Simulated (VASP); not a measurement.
# Si (P6/mmm) in VASP: further runs, part 2 of 2

VASP 6.6.1. Earlier steps stand in the parts before.

**4. Single point, PBE**

File INCAR:

```
PREC     = Accurate       # precision mode
ENCUT    = 520            # plane-wave cutoff, eV
EDIFF    = 1E-6           # SCF threshold, eV
ISMEAR   = 1              # smearing method
SIGMA    = 0.15           # smearing width, eV
LREAL    = F              # projectors in reciprocal space
LASPH    = T              # aspherical terms in the spheres
NELM     = 100            # most SCF steps
ALGO     = Normal         # electronic algorithm
ISIF     = 2              # what is computed and relaxed
LWAVE    = F              # write WAVECAR
LCHARG   = F              # write CHGCAR
GGA      = PE             # functional
NBANDS   = 8              # bands
```

File KPOINTS:

```
regular mesh
0
Gamma
  6 6 6
```

File POSCAR:

```
Si
1.0
    2.5270000000      0.0000000000      0.0000000000
   -1.2635000000      2.1884500000      0.0000000000
    0.0000000000      0.0000000000      2.3730000000
Si
1
Direct
    0.0000000000      0.0000000000      0.0000000000
```

Potentials or basis: VASP PAW PBE potentials, release 64 (Si).

On the command line:

```bash
> cat potpaw_PBE.64/Si/POTCAR > POTCAR
> mpirun -np 1 vasp_std > vasp.out
```

OUTCAR:

```text
PREC = Accurate
   ENCUT = 520
   EDIFF = 1E-6
   ISMEAR = 1
   LREAL = F
   LASPH = T
   NELM = 100
   ISIF = 2
   GGA = PE

 ion  position               nearest neighbor table
   1  0.000  0.000  0.000-

  LATTYP: Found a hexagonal cell.
 ALAT       =     2.5270000000
 C/A-ratio  =     0.9390581717

  Lattice vectors:

 A1 = (   2.5270000000,   0.0000000000,   0.0000000000)
 A2 = (  -1.2635000000,   2.1884500000,   0.0000000000)
 A3 = (   0.0000000000,   0.0000000000,   2.3730000000)

Analysis of symmetry for initial positions (statically):
=====================================================================
 Subroutine PRICEL returns:
 Original cell was already a primitive cell.

 Routine SETGRP: Setting up the symmetry group for a
 hexagonal supercell.

 Subroutine GETGRP returns: Found 24 space group operations
 (whereof 24 operations were pure point group operations)
 out of a pool of 24 trial point group operations.

The static configuration has the point symmetry D_6h.

Analysis of symmetry for dynamics (positions and initial velocities):
=====================================================================
 Subroutine PRICEL returns:
 Original cell was already a primitive cell.

 Routine SETGRP: Setting up the symmetry group for a
 hexagonal supercell.

 Subroutine GETGRP returns: Found 24 space group operations
 (whereof 24 operations were pure point group operations)
 out of a pool of 24 trial point group operations.

The dynamic configuration has the point symmetry D_6h.

 Subroutine INISYM returns: Found 24 space group operations
 (whereof 24 operations are pure point group operations),
 and found     1 'primitive' translations

----------------------------------------------------------------------------------------

                                     Primitive cell

  volume of cell :      13.1232

  direct lattice vectors                    reciprocal lattice vectors
     2.527000000  0.000000000  0.000000000     0.395726157  0.228472206  0.000000000
    -1.263500000  2.188450000  0.000000000     0.000000000  0.456944413  0.000000000
     0.000000000  0.000000000  2.373000000     0.000000000  0.000000000  0.421407501

  length of vectors
     2.527000000  2.527003295  2.373000000     0.456945009  0.456944413  0.421407501

  position of ions in fractional coordinates (direct lattice)
     0.000000000  0.000000000  0.000000000

  ion indices of the primitive-cell ions
   primitive index   ion index
                 1           1

----------------------------------------------------------------------------------------

 KPOINTS: regular mesh

Automatic generation of k-mesh.
 Grid dimensions read from file:
 generate k-points for:    6    6    6

 Generating k-lattice:

  Cartesian coordinates                     Fractional coordinates (reciprocal lattice)
     0.065954360  0.038078701  0.000000000     0.166666667  0.000000000  0.000000000
     0.000000000  0.076157402  0.000000000     0.000000000  0.166666667  0.000000000
     0.000000000  0.000000000  0.070234584     0.000000000  0.000000000  0.166666667

  Length of vectors
     0.076157501  0.076157402  0.070234584

  Shift w.r.t. Gamma in fractional coordinates (k-lattice)
     0.000000000  0.000000000  0.000000000

 Subroutine IBZKPT returns following result:
 ===========================================

 Found     28 irreducible k-points:

 Following reciprocal coordinates:
            Coordinates               Weight
  0.000000  0.000000  0.000000      1.000000
  0.166667 -0.000000  0.000000      6.000000
  0.333333  0.000000  0.000000      6.000000
  0.500000 -0.000000  0.000000      3.000000
  0.166667  0.166667  0.000000      6.000000
  0.333333  0.166667  0.000000     12.000000
[... 16 lines left out ...]
  0.166667 -0.000000  0.500000      6.000000
  0.333333  0.000000  0.500000      6.000000
 [... further k-points ...]
   k-points           NKPTS =     28   k-points in BZ     NKDIM =     28   number of bands    NBANDS=      8
   number of dos      NEDOS =    301   number of ions     NIONS =      1
   total plane-waves  NPLWV =   7200
   dimension x,y,z NGX =    20 NGY =   20 NGZ =   18
   dimension x,y,z NGXF=    40 NGYF=   40 NGZF=   36
   ions per type =               1
   NGX,Y,Z   is equivalent  to a cutoff of  13.16, 13.16, 12.61 a.u.
   NGXF,Y,Z  is equivalent  to a cutoff of  26.32, 26.32, 25.22 a.u.
 SYSTEM =  unknown system
   PREC   = accura    normal or accurate (medium, high low for compatibility)
   ISTART =      0    job   : 0-new  1-cont  2-samecut
   ICHARG =      2    charge: 1-file 2-atom 10-const
   ISPIN  =      1    spin polarized calculation?
   LNONCOLLINEAR =      F non collinear calculations
   LSORBIT =      F    spin-orbit coupling
   LASPH  =      T    aspherical Exc in radial PAW
   ENCUT  =  520.0 eV  38.22 Ry    6.18 a.u.   4.70  4.70  4.41*2*pi/ulx,y,z
   NELM   =    100;   NELMIN=  2; NELMDL= -5     # of ELM steps
   EDIFF  = 0.1E-05   stopping-criterion for ELM
   LREAL  =      F    real-space projection
   EDIFFG = 0.1E-04   stopping-criterion for IOM
   NSW    =      0    number of steps for IOM
   IBRION =     -1    ionic relax: 0-MD 1-quasi-New 2-CG
   NFREE  =      0    steps in history (QN), initial steepest desc. (CG)
   ISIF   =      2    stress and relaxation
   ISYM   =      2    0-nonsym 1-usesym 2-fastsym
   POTIM  = 0.5000    time-step for ionic-motion
   TEBEG  =    0.0;   TEEND  =   0.0 temperature during run
   PSTRESS=    0.0 pullay stress
   NELECT =       4.0000    total number of electrons
   NUPDOWN=      -1.0000    fix difference up-down
   EMIN   =  10.00;   EMAX   =-10.00  energy-range for DOS
   EFERMI =   0.00;   METHOD = LEGACY
   ISMEAR =     1;   SIGMA  =   0.15  broadening in eV -4-tet -1-fermi 0-gaus
   EFERMI_NEDOS =   21; number of points for ismear=-14 and -15
   IALGO  =     38    algorithm
   IMIX   =      4    mixing-type and parameters
     AMIX     =   0.40;   BMIX     =  1.00
     AMIX_MAG =   1.60;   BMIX_MAG =  1.00
  volume/ion in A,a.u.               =      13.12        88.56
  Fermi-wavevector in a.u.,A,eV,Ry     =   1.101746  2.081999 16.515364  1.213845
  Thomas-Fermi vector in A             =   2.238178
   LORBIT       =      0    0 simple, 1 ext, 2 COOP (PROOUT), +10 PAW based schemes
   GGA     = PE    functional components
   LHFCALC =     F    Hartree Fock is set to
   AEXX    =    0.0000 exact exchange contribution
   IVDW    =     0    specifies the selected vdW correction
   LEPSILON=     F    determine dielectric tensor
   LRPA    =     F    only Hartree local field effects (RPA)
 non-spin polarized calculation
 Methfessel and Paxton  Order N= 1 SIGMA  =   0.15
  energy-cutoff  :      520.00
  volume of cell :       13.12
 maximum number of plane-waves:       363
 NGX is ok and might be reduce to    20
   NGX =  9   NGY =  9   NGZ =  9

 number of electron       4.0000000 magnetization

 Free energy of the ion-electron system (eV)
  ---------------------------------------------------
  ext. energy  EPLUGINS =         0.00000000
  ---------------------------------------------------
  free energy    TOTEN  =        -4.97106837 eV

  energy without entropy =       -4.96650495  energy(sigma->0) =       -4.96954723

 E-fermi :  11.8851     XC(G=0): -11.5288

 val. band max:       11.3407268814   @ k =   0.3333   0.1667   0.0000
 cond. band min:      11.8880486275   @ k =   0.3333   0.1667   0.1667
 fundamental gap:      0.5473217461
 Fermi energy:        11.8850524243

 k-point     1 :       0.0000    0.0000    0.0000
  band No.  band energies     occupation
      1      -3.9738      2.00000
      2      18.7924      0.00000
      3      20.0966      0.00000
      4      22.7937      0.00000
      5      22.7938      0.00000
      6      23.9096      0.00000
      7      23.9096      0.00000
      8      29.5288      0.00000

 k-point     2 :       0.1667   -0.0000    0.0000
  band No.  band energies     occupation
      1      -3.1344      2.00000
      2      15.5488      0.00000
      3      19.6452      0.00000
      4      19.7218      0.00000
      5      20.7964      0.00000
      6      24.6234      0.00000
      7      28.4139      0.00000
      8      34.2282      0.00000
[... 221 lines left out ...]
 k-point    23 :       0.1667   -0.0000    0.5000
  band No.  band energies     occupation
      1       2.3671      2.00000
      2       3.9660      2.00000
      3      20.7766      0.00000
      4      22.8725      0.00000
      5      23.7269      0.00000
      6      26.8385      0.00000
      7      27.2217      0.00000
      8      31.6516      0.00000

 k-point    24 :       0.3333    0.0000    0.5000
  band No.  band energies     occupation
      1       4.7953      2.00000
      2       6.2478      2.00000
      3      14.3101     -0.00000
      4      16.2963      0.00000
      5      21.7740      0.00000
      6      24.7998      0.00000
      7      25.5227      0.00000
      8      28.8164      0.00000

 [... further k-points ...]
[... 5 lines left out ...]
  --------------------------------------------------------------------------------------
  -------------------------------------------------------------------------------------
  Total        1.9323017      1.9323084      1.0134924      0.0000000     -0.0000000      0.0000000
  in kB      235.9097614    235.9105817    123.7346909      0.0000000     -0.0000000      0.0000000
  external PRESSURE =     198.5183447 kB  Pullay stress =       0.0000000 kB

 VOLUME and BASIS-vectors are now :
 -----------------------------------------------------------------------------
  energy-cutoff  :      520.00
  volume of cell :       13.12
      direct lattice vectors                 reciprocal lattice vectors
     2.527000000  0.000000000  0.000000000     0.395726157  0.228472206  0.000000000
    -1.263500000  2.188450000  0.000000000     0.000000000  0.456944413  0.000000000
     0.000000000  0.000000000  2.373000000     0.000000000  0.000000000  0.421407501

 POSITION                                       TOTAL-FORCE (eV/Angst)
 -----------------------------------------------------------------------------------
      0.00000      0.00000      0.00000         0.000000      0.000000      0.000000
 -----------------------------------------------------------------------------------
    total drift:                               -0.000000      0.000000     -0.000000

  FREE ENERGIE OF THE ION-ELECTRON SYSTEM (eV)
  ---------------------------------------------------
  free  energy   TOTEN  =        -4.9710683661 eV

  energy  without entropy=       -4.9665049455  energy(sigma->0) =       -4.96954723
```

Wall time 2.6 s (1 thread of AMD EPYC 7R43 (Zen 3), shared host); peak memory 0.07 GiB.

What came out:

```yaml
Free_energy: -4.9711 eV
Pressure: 19.9 GPa
Band_gap_on_the_k_mesh: none (metal or under the smearing width)
```

Caveat: the k mesh is coarse (spacing up to 0.48 Å⁻¹), so the values aren't converged; so large a pressure means that the cell lies far from this level's equilibrium, or that cutoff or potentials fall short.

**5. Single point, PBE**

File INCAR:

```
SYSTEM = Si
PREC     = Accurate       ! precision mode
ENCUT    = 520            ! plane-wave cutoff, eV
EDIFF    = 1E-7           ! SCF threshold, eV
ISMEAR   = 1              ! smearing method
SIGMA    = 0.15           ! smearing width, eV
LREAL    = .FALSE.        ! projectors in reciprocal space
LASPH    = .TRUE.         ! aspherical terms in the spheres
NELM     = 80             ! most SCF steps
ALGO     = Normal         ! electronic algorithm
ISIF     = 2              ! what is computed and relaxed
LWAVE    = .FALSE.        ! write WAVECAR
LCHARG   = .TRUE.         ! write CHGCAR
GGA      = PE             ! functional
LELF     = .TRUE.         ! ELF
LVHAR    = .TRUE.       
NBANDS   = 8              ! bands
```

File KPOINTS:

```
regular mesh
0
G
  8 8 7
  0 0 0
```

POSCAR is that of step 4.

On the command line:

```bash
> cat potpaw_PBE.64/Si/POTCAR > POTCAR
> mpirun -np 1 vasp_std > vasp.out
```

Run time: 3.9 s. Hardware: 1 thread of AMD EPYC 7R43 (Zen 3), shared host; peak memory 0.08 GiB.

It converged, with:

```yaml
Free_energy: -5.0242 eV
Pressure: 18.4 GPa
Band_gap_on_the_k_mesh: none (metal or under the smearing width)
```

Stress tensor (GPa, compression positive):
```
19.24  0.00  0.00
 0.00 19.24  0.00
 0.00  0.00 16.73
```

Levels at points of the mesh, in eV from the Fermi level:
```tsv
k point	band 1	band 2	band 3	band 4	band 5	band 6
(0.00, 0.00, 0.00)	-14.84	7.93	9.23	11.93	11.93	13.03
(0.50, 0.00, 0.00)	-7.62	-7.23	6.01	6.92	14.87	16.25
```

Caveat: the k mesh is coarse (spacing up to 0.38 Å⁻¹), so the values aren't converged; so large a pressure means that the cell lies far from this level's equilibrium, or that cutoff or potentials fall short.

**6. Summary**

```csv
k mesh,gap on the mesh (eV),pressure (GPa)
3 × 3 × 3,none,21.2
5 × 5 × 4,none,26.5
6 × 6 × 6,none,19.9
8 × 8 × 7,none,18.4
```

Alike in all rows: task single point; level PBE; potentials or basis VASP PAW PBE potentials, release 64 (Si); no spin polarisation; cell as given; cutoff (eV) 520; smearing methfessel-paxton 0.15 eV; the mesh is coarse, so values aren't converged.

Caveats: all runs use coarse meshes; so large a pressure means that the cell lies far from this level's equilibrium, or that cutoff or potentials fall short.

Absolute energies hang on the potentials; compare differences alone.
